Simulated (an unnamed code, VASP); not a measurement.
## AlH3 in two plane-wave programs

Wanted: the spread between two codes on one cell, functional and k mesh. The cell is taken from a series of runs on this material, whose earlier steps may have relaxed, scaled, displaced or heated it; both programs get it as it stands.

Main program and level: unnamed code; plane waves, with VASP 6.6.1 beside it; r2SCAN.

### 1. The structure

It takes space group R-3c (No. 167, trigonal). The conventional cell has a = 4.449 Å, b = 4.449 Å, c = 11.804 Å, α = 90.00°, β = 90.00°, γ = 120.00°. Al has 6 H at 1.72 Å nearest. H has 2 Al at 1.72 Å nearest. Farther neighbours are not listed.

### 2. The unnamed code: dielectric response, r2SCAN

The unnamed code runs on its default PAW (the set named soft_2) files.

The response to a field tests empty states and converges slowly with the mesh.

File input.yaml:

```yaml
crystal:
  lattice:
    - [2.22465, 1.2844022764, 3.9345666667]
    - [-2.22465, 1.2844022764, 3.9345666667]
    - [0.0, -2.5688045527, 3.9345666667]
  atoms:
    - { symbol: Al, position: [0.0, 0.0, 0.0] }
    - { symbol: Al, position: [0.5, 0.5, 0.5] }
    - { symbol: H, position: [0.878, 0.622, 0.25] }
    - { symbol: H, position: [0.25, 0.878, 0.622] }
    - { symbol: H, position: [0.622, 0.25, 0.878] }
    - { symbol: H, position: [0.122, 0.378, 0.75] }
    - { symbol: H, position: [0.75, 0.122, 0.378] }
    - { symbol: H, position: [0.378, 0.75, 0.122] }
kpoints:
  mp_grid: { grid: [6, 6, 6] }
hamiltonian:
  xc: r2scan
scf:
  occupations: { method: fixed }
dielectric: {}
```

Started as:

```sh
$ dft run input.yaml --threads 3 --pin off --max-ram 64512MiB --backend cuda --devices 1 --max-vram 24GiB --events-out ev --progress --plain --runs-dir out
```

Numbers of over 12 decimals in the logs are rounded to 6 here.

The program printed:

```text
GPUs: using 1 of 1 available (devices: 1).
Engine: dft, x86_64-unknown-linux-gnu
Pseudopotentials: kind: paw
Pseudopotential: Al, paw, valence charge 3, recommended cutoff 500 eV (meta_gga), Al.paw
Pseudopotential: H, paw, valence charge 1, recommended cutoff 500 eV (meta_gga), H.paw
Functional definition: r2SCAN
  parameter k0 = 0.174
  parameter k1 = 0.065
  parameter a1 = 4.9479
  exchange = r2scan_x(k0 = k0, k1 = k1, a1 = a1)
  correlation = r2scan_c
device memory: the entry about to start is reckoned to put 2.4 GiB on a device that reports 71.9 GiB free (of which the cap on the GPU budget leaves the run 24.0 GiB)
GPU FFT provider: cuFFT
GPU libraries: cuBLAS 13.8.2, cuFFT 12.4.0, cuSOLVER 12.3.4
Crystal: 8 atoms, lattice volume = 67.454 Å³
Basis set: ecut = 500 eV, 1701 PW (Γ), exchange–correlation on 144×144×144 points (64 copies of the dense FFT grid, shifted against one another)
Bands: 14, of which v1, the nominal top of the filled ones, is band 6 counted from 1 (5 counted from 0)
Symmetry: 12 space group operations
k-points: 68 of 216 (irreducible under 2 space group operations, time reversal used)
Non-local potential: Al, projectors of the file, l = 0: 2, l = 1: 2, l = 2: 1
Non-local potential: H, projectors of the file, l = 0: 2, l = 1: 1
PAW form: soft (Blöchl's): semilocal exchange-correlation on the pseudo side does not see the compensation charge
PAW frozen core: Al, regenerated for the run's functional (the file was generated under x = pbe(κ = 0.804, μ = 0.219515), c = pbe(β = 0.066725))
PAW one-centre angular grid: Al, 302 points (default); XC on 160 Gauss nodes
PAW one-centre angular grid: H, 302 points (default); XC on 160 Gauss nodes
Initial density: superposition of atomic densities (neutral atoms: chi_scale 0, normalization atom), corrected by the library's trained network
Initial wavefunctions: pseudopotential atomic-orbital guess
GPU buffer pool allocated for 46656 grid points (all kernels)
GPU transforms: local potential and band sums: pruned to the plane-wave sphere, on 36×36×36
Functional: x = r2scan, c = r2scan; τ floored in thin density (d = 2e-4 eV/Å³)
SCF iter   1: F=—  HF=-1177.012503 eV  |F-HF|=—  |Δ(HF+E_count)|=         —  Δρ=4.11e-3  dr2=1.15e-2  dr2_τ=3.12e-2  ethr=1.77e-3  ⟨swp⟩=4.4  Hψ=5001  notcnv=0  defer=361
preconditioner: auto → none  [insulator: Δε(μ)=2.805 eV  Ē_g=12.020 eV  n_scr=14 (ndim 8)  ℏωp=15.7 eV  f_vac=0.000  ε∞_Penn≈2.7]
SCF iter   2: F=—  HF=-1177.042286 eV  |F-HF|=—  |Δ(HF+E_count)|=   2.98e-2  Δρ=3.34e-3  dr2=6.79e-3  dr2_τ=5.93e-5  ethr=9.55e-5  ⟨swp⟩=2.0  Hψ=2071  notcnv=0  defer=379
SCF iter   3: F=—  HF=-1177.041988 eV  |F-HF|=—  |Δ(HF+E_count)|=   2.98e-4  Δρ=2.05e-3  dr2=2.26e-3  dr2_τ=3.85e-5  ethr=5.66e-5  ⟨swp⟩=2.0  Hψ=1269  notcnv=0  defer=407
SCF iter   4: F=—  HF=-1177.042505 eV  |F-HF|=—  |Δ(HF+E_count)|=   5.17e-4  Δρ=7.27e-4  dr2=2.75e-4  dr2_τ=4.11e-6  ethr=1.89e-5  ⟨swp⟩=3.0  Hψ=1269  notcnv=0  defer=407
SCF iter   5: F=—  HF=-1177.042487 eV  |F-HF|=—  |Δ(HF+E_count)|=   1.84e-5  Δρ=6.08e-5  dr2=2.18e-6  dr2_τ=5.04e-8  ethr=2.29e-6  ⟨swp⟩=3.0  Hψ=1252  notcnv=0  defer=314
SCF iter   6: F=—  HF=-1177.042497 eV  |F-HF|=—  |Δ(HF+E_count)|=   1.02e-5  Δρ=1.42e-5  dr2=9.79e-8  dr2_τ=1.61e-9  ethr=1.82e-8  ⟨swp⟩=2.6  Hψ=1246  notcnv=0  defer=228
SCF iter   7: F=—  HF=-1177.042497 eV  |F-HF|=—  |Δ(HF+E_count)|=   1.30e-7  Δρ=2.33e-6  dr2=2.59e-9  dr2_τ=6.37e-11  ethr=8.16e-10  ⟨swp⟩=2.0  Hψ=1132  notcnv=0  defer=228
SCF iter   8: F=-1177.042497 eV  HF=-1177.042497 eV  |F-HF|=1.82e-12  |Δ(HF+E_count)|=  5.78e-10  Δρ=1.85e-7  dr2=1.87e-11  dr2_τ=5.22e-13  ethr=1.00e-12  ⟨swp⟩=6.2  Hψ=5863  notcnv=0
SCF 1 converged in 8 iterations: F = -1177.042497 eV  dr2 = 1.87e-11
  greatest PAW one-centre occupation: 0.379 electrons in one spin orbital (limit 2), on the Al atom at site 1 (counted from 0), in its partial waves of l = 0
the response reads at least the filled bands of the reference SCF and the lowest empty band at each k-point, and that SCF's band table does not vouch for those bands. The notice of the band table in this run's record says why
device memory: the entry about to start is reckoned to put 0.4 GiB on a device that reports 73.8 GiB free (of which the cap on the GPU budget leaves the run 24.0 GiB)
NSCF: frozen V_eff on 1 k-points
device memory: the entry about to start is reckoned to put 0.4 GiB on a device that reports 73.8 GiB free (of which the cap on the GPU budget leaves the run 24.0 GiB)
NSCF: frozen V_eff on 1 k-points
device memory: the entry about to start is reckoned to put 0.4 GiB on a device that reports 74.8 GiB free (of which the cap on the GPU budget leaves the run 24.0 GiB)
NSCF: frozen V_eff on 1 k-points
device memory: the entry about to start is reckoned to put 0.4 GiB on a device that reports 74.3 GiB free (of which the cap on the GPU budget leaves the run 24.0 GiB)
NSCF: frozen V_eff on 1 k-points
device memory: the entry about to start is reckoned to put 0.4 GiB on a device that reports 74.3 GiB free (of which the cap on the GPU budget leaves the run 24.0 GiB)
NSCF: frozen V_eff on 1 k-points
device memory: the entry about to start is reckoned to put 0.1 GiB on a device that reports 74.3 GiB free (of which the cap on the GPU budget leaves the run 24.0 GiB)
device memory: the entry about to start is reckoned to put 2.5 GiB on a device that reports 74.3 GiB free (of which the cap on the GPU budget leaves the run 24.0 GiB)
DFPT response loops at Γ: preconditioner auto → none (the input reference at scf.mixing.eps_inf says where Resta's filter doesn't serve); β = 0.50; Broyden in place of MSR1
── the response to a field inside a basis, on 6×6×6 k-points: an SCF that follows is theirs, and a resumed run solves both again ──
device memory: the entry about to start is reckoned to put 0.2 GiB on a device that reports 70.4 GiB free (of which the cap on the GPU budget leaves the run 24.0 GiB)
GPU FFT provider: cuFFT
GPU libraries: cuBLAS 13.8.2, cuFFT 12.4.0, cuSOLVER 12.3.4
Bands: 7, of which v1, the nominal top of the filled ones, is band 6 counted from 1 (5 counted from 0)
k-points: 28 of 216
Initial density: handed on by an earlier stage of this run
Initial wavefunctions: pseudopotential atomic-orbital guess (no wavefunctions were taken with the density)
GPU buffer pool allocated for 46656 grid points (all kernels)
GPU transforms: band sums: pruned to the plane-wave sphere, on 36×36×36
Eigensolver: Dense (28 Hₖ)
SCF iter   1: F=—  HF=-1177.040233 eV  |F-HF|=—  |Δ(HF+E_count)|=         —  Δρ=2.54e-4  dr2=1.35e-5  dr2_τ=2.58e-6  ethr=1.00e-1
preconditioner: auto → none  [insulator: Δε(μ)=3.221 eV  Ē_g=8.604 eV  n_scr=14 (ndim 8)  ℏωp=15.7 eV  f_vac=0.000  ε∞_Penn≈4.3]
SCF iter   2: F=—  HF=-1177.040246 eV  |F-HF|=—  |Δ(HF+E_count)|=   1.23e-5  Δρ=1.18e-4  dr2=2.64e-6  dr2_τ=6.35e-7  ethr=1.13e-7
SCF iter   3: F=-1177.040249 eV  HF=-1177.040249 eV  |F-HF|=8.36e-8  |Δ(HF+E_count)|=   3.07e-6  Δρ=1.17e-5  dr2=3.23e-8  dr2_τ=5.11e-9  ethr=2.20e-8
SCF 1 converged in 3 iterations: F = -1177.040249 eV  dr2 = 3.23e-8
device memory: the entry about to start is reckoned to put 0.1 GiB on a device that reports 70.4 GiB free (of which the cap on the GPU budget leaves the run 24.0 GiB)
device memory: the entry about to start is reckoned to put 2.4 GiB on a device that reports 70.4 GiB free (of which the cap on the GPU budget leaves the run 24.0 GiB)
DFPT response loops at Γ: mixed as the last ones told, above
SCF converged after 8 iterations
Free energy (F): -1177.042497 eV
Harris-Foulkes:  -1177.042497 eV  (|F-HF|=1.82e-12)
Internal energy: -1177.042497 eV  (E = F + TS)
E sigma→0 (E₀):  -1177.042497 eV
Fermi energy:    0.763382 eV
--- Per-component energies (eV) ---
  E_band       = -29.162934
  E_kinetic    = 134.890632
  E_local      = -95.186139  (includes V_loc(G=0)·N_el)
  E_nonlocal   = 27.117180
  E_hartree    = 24.985458
  E_xc         = -130.148022
  E_vxc        = -140.682208  (∫ρ·V_xc dr)
  E_paw        = -949.418842  (= ΣΔE_a)
  E_vpaw       = -11.058690  (= ΣTr[D̂ρ^β])
  E_aug_tail   = -0.002798  (compensation charges beyond the density's cutoff)
  E_vtau       = 5.788193  (kinetic-family band-sum trace: ∫τ·v_τ [+ j·A + Jᵃ·Aᵃ] dr)
  E_ewald      = -189.159750
  E_core_change = -0.120216  (= ΣΔE_core)
  E_smearing   = -0.000000  (= −TS)
  E_closure    = 0.000000  (closes the sum)
  Σ components = -1177.042497   (vs F -1177.042497, Δ=0.00e0)
--- Band table (eV; the first three rows and the last of 68) ---
  k-point 0: bands = [... 2 lower, -1.0294, -1.0294, 0.6783, 0.6783, 3.7252, 7.3564, 7.4029, 7.4029, ... 4 higher]
  k-point 1: bands = [... 2 lower, -1.4911, -1.0799, 0.3479, 0.4993, 4.3290, 6.9753, 7.2025, 7.7273, ... 4 higher]
  k-point 2: bands = [... 2 lower, -1.2522, -1.0937, -0.2879, -0.0292, 5.0045, 6.0607, 7.8546, 8.3671, ... 4 higher]
  k-point 67: bands = [... 2 lower, -0.4931, -0.4931, -0.4931, -0.4931, 6.3368, 6.3368, 9.8991, 9.8991, ... 4 higher]
--- Dielectric response (ions clamped): 3 representative field directions + reference, inside a basis on a mesh of 216 k-points (Σ response iterations 12) ---
  ε∞ (high-frequency dielectric tensor):
        4.053237     0.000000     0.000000
        0.000000     4.053237     0.000000
        0.000000     0.000000     4.202843
  Born effective charges Z* (e; rows j = field, columns β = displacement):
    site 0:
         2.63276    0.45242   -0.00000
        -0.45242    2.63276    0.00000
         0.00000    0.00000    2.80907
    site 1:
         2.63276   -0.45242    0.00000
         0.45242    2.63276    0.00000
        -0.00000    0.00000    2.80907
    site 2:
        -0.63998   -0.00000   -0.00000
         0.00000   -1.11519   -0.39895
        -0.00000   -0.39357   -0.93636
    site 3:
        -0.99639   -0.20578    0.34550
        -0.20578   -0.75878    0.19948
         0.34085    0.19679   -0.93636
    site 4:
        -0.99639    0.20578   -0.34550
         0.20578   -0.75878    0.19948
        -0.34085    0.19679   -0.93636
    site 5:
        -0.63998   -0.00000   -0.00000
         0.00000   -1.11519   -0.39895
        -0.00000   -0.39357   -0.93636
    site 6:
        -0.99639   -0.20578    0.34550
        -0.20578   -0.75878    0.19948
         0.34085    0.19679   -0.93636
    site 7:
        -0.99639    0.20578   -0.34550
         0.20578   -0.75878    0.19948
        -0.34085    0.19679   -0.93636
  Z* charge neutrality: 1.815e-3 e pre-enforcement
  solved inside a basis spanned on kpoints, on 6×6×6 k-points, its susceptibility summed on 10×10×10: ε∞ is read to err by 1.0e-2, Z* by 1.1e-2 e (field_mesh: kpoints solves on kpoints); Z* is corrected for what the basis lacks
```

Elapsed: 22 s, on 1 × NVIDIA H100 80GB HBM3 (shared by up to 3 runs) with 3 threads of AMD EPYC 7R13 (Zen 3), shared host.

Reading the cycles: dr2 is the Hartree energy of the density residual (eV), the measure of convergence; HF is the Harris–Foulkes estimate of the energy, which meets the free energy F at convergence.

(Continued in part 2 of 2.)

[Lines on the potential files, build, host, timing and source positions are cut from VASP's logs without a mark.]

[Logs are printed without paths, hosts, clocks, repeated set-up lines and the standing remarks that a program may print on its own settings, such as how far it seeks lower states.]

[Hosts, paths, dates, database ids (printed as entryN), source tags and the programs' standing remarks are cut or masked in the printed files.]

[VASP runs that did not converge can be left out without a line of their own.]
